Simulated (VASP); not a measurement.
# Hf2Ga (I4/mcm) in VASP: further runs, part 2 of 2

VASP 6.6.1. The steps go on from the part before.

## (3) Single point, PBEsol

This run uses another cell than the first one, of 18.06 Å³/atom.

File INCAR:

```
  PREC = Accurate
  ENCUT = 520
  EDIFF = 1E-6
  ISMEAR = 0
  SIGMA = 0.1
  LREAL = False
  LASPH = True
  NELM = 80
  ALGO = Fast
  ISIF = 2
  LWAVE = False
  LCHARG = True
  GGA = PS
  LELF = True
  LVHAR = True
  NBANDS = 42
```

File KPOINTS:

```
regular mesh
0
Gamma
  8 8 8
```

File POSCAR:

```
Hf2Ga
1.0
   -3.2405721625      3.2405721625      2.5794793340
    3.2405721625     -3.2405721625      2.5794793340
    3.2405721625      3.2405721625     -2.5794793340
Hf Ga
4 2
Direct
    0.1536347145      0.6536347145      0.8072694290
    0.6536347145      0.8463652855      0.5000000000
    0.8463652855      0.3463652855      0.1927305710
    0.3463652855      0.1536347145      0.5000000000
    0.7500000000      0.7500000000      0.0000000000
    0.2500000000      0.2500000000      0.0000000000
```

Potentials or basis: VASP PAW PBE potentials, release 64 (Hf_pv, Ga_d).

On the command line:

```sh
$ cat potpaw_PBE.64/Hf_pv/POTCAR potpaw_PBE.64/Ga_d/POTCAR > POTCAR
$ mpirun -np 1 vasp_std > vasp.out
```

OUTCAR:

```text
PREC = Accurate
   ENCUT = 520
   EDIFF = 1E-6
   ISMEAR = 0
   LREAL = False
   LASPH = True
   NELM = 80
   ISIF = 2
   GGA = PS

 ion  position               nearest neighbor table
   1  0.154  0.654  0.807-   5 2.77   6 2.77   5 2.77   6 2.77   3 2.82   3 3.13   3 3.13   4 3.26
                             2 3.26   2 3.26   4 3.26   4 3.47   2 3.47   2 3.47   4 3.47
   2  0.654  0.846  0.500-   6 2.77   5 2.77   5 2.77   6 2.77   4 2.82   4 3.13   4 3.13   3 3.26
                             1 3.26   1 3.26   3 3.26   1 3.47   3 3.47   1 3.47   3 3.47
   3  0.846  0.346  0.193-   5 2.77   6 2.77   5 2.77   6 2.77   1 2.82   1 3.13   1 3.13   2 3.26
                             4 3.26   4 3.26   2 3.26   2 3.47   4 3.47   4 3.47   2 3.47
   4  0.346  0.154  0.500-   5 2.77   6 2.77   6 2.77   5 2.77   2 2.82   2 3.13   2 3.13   1 3.26
                             1 3.26   3 3.26   3 3.26   1 3.47   3 3.47   3 3.47   1 3.47
   5  0.750  0.750  0.000-   6 2.58   6 2.58   1 2.77   2 2.77   3 2.77   4 2.77   2 2.77   4 2.77
                             1 2.77   3 2.77
   6  0.250  0.250  0.000-   5 2.58   5 2.58   1 2.77   3 2.77   4 2.77   3 2.77   4 2.77   1 2.77
                             2 2.77   2 2.77

  LATTYP: Found a body centered tetragonal cell.
 ALAT       =     6.4811443250
 C/A-ratio  =     0.7959950295

  Lattice vectors:

 A1 = (  -3.2405721625,   3.2405721625,   2.5794793340)
 A2 = (   3.2405721625,  -3.2405721625,   2.5794793340)
 A3 = (   3.2405721625,   3.2405721625,  -2.5794793340)

Analysis of symmetry for initial positions (statically):
=====================================================================
 Subroutine PRICEL returns:
 Original cell was already a primitive cell.

 Routine SETGRP: Setting up the symmetry group for a
 body centered tetragonal supercell.

 Subroutine GETGRP returns: Found 16 space group operations
 (whereof  8 operations were pure point group operations)
 out of a pool of 16 trial point group operations.

The static configuration has the point symmetry C_4h.
 The point group associated with its full space group is D_4h.

Analysis of symmetry for dynamics (positions and initial velocities):
=====================================================================
 Subroutine PRICEL returns:
 Original cell was already a primitive cell.

 Routine SETGRP: Setting up the symmetry group for a
 body centered tetragonal supercell.

 Subroutine GETGRP returns: Found 16 space group operations
 (whereof  8 operations were pure point group operations)
 out of a pool of 16 trial point group operations.

The dynamic configuration has the point symmetry C_4h.
 The point group associated with its full space group is D_4h.

 Subroutine INISYM returns: Found 16 space group operations
 (whereof  8 operations are pure point group operations),
 and found     1 'primitive' translations

----------------------------------------------------------------------------------------

                                     Primitive cell

  volume of cell :     108.3516

  direct lattice vectors                    reciprocal lattice vectors
    -3.240572162  3.240572162  2.579479334     0.000000000  0.154293740  0.193837568
     3.240572162 -3.240572162  2.579479334     0.154293740  0.000000000  0.193837568
     3.240572162  3.240572162 -2.579479334     0.154293740  0.154293740  0.000000000

  length of vectors
     5.258928552  5.258928552  5.258928552     0.247748988  0.247748988  0.218204300

  position of ions in fractional coordinates (direct lattice)
     0.153634715  0.653634715  0.807269429
     0.653634715  0.846365285  0.500000000
[... 68 lines left out ...]
   number of dos      NEDOS =    301   number of ions     NIONS =      6
   total plane-waves  NPLWV =  64000
   dimension x,y,z NGX =    40 NGY =   40 NGZ =   40
   dimension x,y,z NGXF=    80 NGYF=   80 NGZF=   80
   ions per type =               4   2
   NGX,Y,Z   is equivalent  to a cutoff of  12.64, 12.64, 12.64 a.u.
   NGXF,Y,Z  is equivalent  to a cutoff of  25.29, 25.29, 25.29 a.u.
 SYSTEM =  unknown system
   PREC   = accura    normal or accurate (medium, high low for compatibility)
   ISTART =      0    job   : 0-new  1-cont  2-samecut
   ICHARG =      2    charge: 1-file 2-atom 10-const
   ISPIN  =      1    spin polarized calculation?
   LNONCOLLINEAR =      F non collinear calculations
   LSORBIT =      F    spin-orbit coupling
   LASPH  =      T    aspherical Exc in radial PAW
   ENCUT  =  520.0 eV  38.22 Ry    6.18 a.u.   9.78  9.78  9.78*2*pi/ulx,y,z
   NELM   =     80;   NELMIN=  2; NELMDL= -5     # of ELM steps
   EDIFF  = 0.1E-05   stopping-criterion for ELM
   LREAL  =      F    real-space projection
   EDIFFG = 0.1E-04   stopping-criterion for IOM
   NSW    =      0    number of steps for IOM
   IBRION =     -1    ionic relax: 0-MD 1-quasi-New 2-CG
   NFREE  =      0    steps in history (QN), initial steepest desc. (CG)
   ISIF   =      2    stress and relaxation
   ISYM   =      2    0-nonsym 1-usesym 2-fastsym
   POTIM  = 0.5000    time-step for ionic-motion
   TEBEG  =    0.0;   TEEND  =   0.0 temperature during run
   PSTRESS=    0.0 pullay stress
   NELECT =      66.0000    total number of electrons
   NUPDOWN=      -1.0000    fix difference up-down
   EMIN   =  10.00;   EMAX   =-10.00  energy-range for DOS
   EFERMI =   0.00;   METHOD = LEGACY
   ISMEAR =     0;   SIGMA  =   0.10  broadening in eV -4-tet -1-fermi 0-gaus
   EFERMI_NEDOS =   21; number of points for ismear=-14 and -15
   IALGO  =     68    algorithm
   IMIX   =      4    mixing-type and parameters
     AMIX     =   0.40;   BMIX     =  1.00
     AMIX_MAG =   1.60;   BMIX_MAG =  1.00
  volume/ion in A,a.u.               =      18.06       121.87
  Fermi-wavevector in a.u.,A,eV,Ry     =   1.387749  2.622466 26.202752  1.925848
  Thomas-Fermi vector in A             =   2.511941
   LORBIT       =      0    0 simple, 1 ext, 2 COOP (PROOUT), +10 PAW based schemes
   GGA     = PS    functional components
   LHFCALC =     F    Hartree Fock is set to
   AEXX    =    0.0000 exact exchange contribution
   IVDW    =     0    specifies the selected vdW correction
   LEPSILON=     F    determine dielectric tensor
   LRPA    =     F    only Hartree local field effects (RPA)
 non-spin polarized calculation
 RMM-DIIS sequential band-by-band and
 Gauss-broadening in eV      SIGMA  =   0.10
  energy-cutoff  :      520.00
  volume of cell :      108.35
 maximum number of plane-waves:      2936
   NGX = 19   NGY = 19   NGZ = 19

 number of electron      66.0000004 magnetization

 Free energy of the ion-electron system (eV)
  ---------------------------------------------------
  ext. energy  EPLUGINS =         0.00000000
  ---------------------------------------------------
  free energy    TOTEN  =       -51.21342275 eV

  energy without entropy =      -51.18967604  energy(sigma->0) =      -51.20154940

 E-fermi :   5.4332     XC(G=0): -12.1126

 val. band max:        5.4262575447   @ k =  -0.2500  -0.3750   0.1250
 cond. band min:       5.4406263319   @ k =  -0.3750  -0.3750   0.1250
 fundamental gap:      0.0143687872
 Fermi energy:         5.4331549289

 k-point     1 :       0.0000    0.0000    0.0000
  band No.  band energies     occupation
      1     -24.6995      2.00000
      2     -24.6957      2.00000
      3     -24.4637      2.00000
      4     -24.4637      2.00000
      5     -24.4061      2.00000
      6     -24.4061      2.00000
[... 1069 lines left out ...]
     41       9.8641      0.00000
     42      10.1600      0.00000

 [... further k-points ...]

------------------------ aborting loop because EDIFF is reached ----------------------------------------

  FORCE on cell =-STRESS in cart. coord.  units (eV):
  Direction    XX          YY          ZZ          XY          YZ          ZX
  --------------------------------------------------------------------------------------
  -------------------------------------------------------------------------------------
  Total        5.1504321      5.1504321      5.2875716      0.0000000      0.0000000      0.0000000
  in kB       76.1585749     76.1585749     78.1864345      0.0000000      0.0000000      0.0000000
  external PRESSURE =      76.8345281 kB  Pullay stress =       0.0000000 kB

 VOLUME and BASIS-vectors are now :
 -----------------------------------------------------------------------------
  energy-cutoff  :      520.00
  volume of cell :      108.35
      direct lattice vectors                 reciprocal lattice vectors
    -3.240572162  3.240572162  2.579479334     0.000000000  0.154293740  0.193837568
     3.240572162 -3.240572162  2.579479334     0.154293740  0.000000000  0.193837568
     3.240572162  3.240572162 -2.579479334     0.154293740  0.154293740  0.000000000

 POSITION                                       TOTAL-FORCE (eV/Angst)
 -----------------------------------------------------------------------------------
      4.23630      0.99573      0.00000        -0.007401     -0.007401     -0.000000
      2.24484      0.99573      2.57948         0.007401     -0.007401     -0.000000
     -0.99573      2.24484      2.57948         0.007401      0.007401      0.000000
      0.99573      2.24484      0.00000        -0.007401      0.007401     -0.000000
      0.00000      0.00000      3.86922         0.000000     -0.000000     -0.000000
      0.00000      0.00000      1.28974         0.000000     -0.000000     -0.000000
 -----------------------------------------------------------------------------------
    total drift:                               -0.000000     -0.000000      0.000000

  FREE ENERGIE OF THE ION-ELECTRON SYSTEM (eV)
  ---------------------------------------------------
  free  energy   TOTEN  =       -51.2134227519 eV

  energy  without entropy=      -51.1896760426  energy(sigma->0) =      -51.20154940
```

Run time: 3.3 min. Hardware: 1 thread of Intel Xeon 6975P-C (Granite Rapids), shared host; peak memory 0.38 GiB.

What came out:

| Property | Result |
| --- | --- |
| Free energy | -51.2134 eV |
| Pressure | 7.7 GPa |
| Largest force | 0.010 eV/Å |
| Band gap on the k mesh | zero (bands 33 and 34 overlap by 0.97 eV) |

Forces in eV/Å, atoms in the order of the input:
```
Hf  -0.007 -0.007  0.000
Hf   0.007 -0.007  0.000
Hf   0.007  0.007  0.000
Hf  -0.007  0.007  0.000
Ga   0.000  0.000  0.000
Ga   0.000  0.000  0.000
```

Caveat: the cell stands under pressure; the PAW data sets were made with another functional, which shifts forces and pressure a little; spin-orbit coupling is left out, which moves the levels of the heavy elements.

The gap in the log of VASP goes by the Fermi energy; the results here count the filled bands.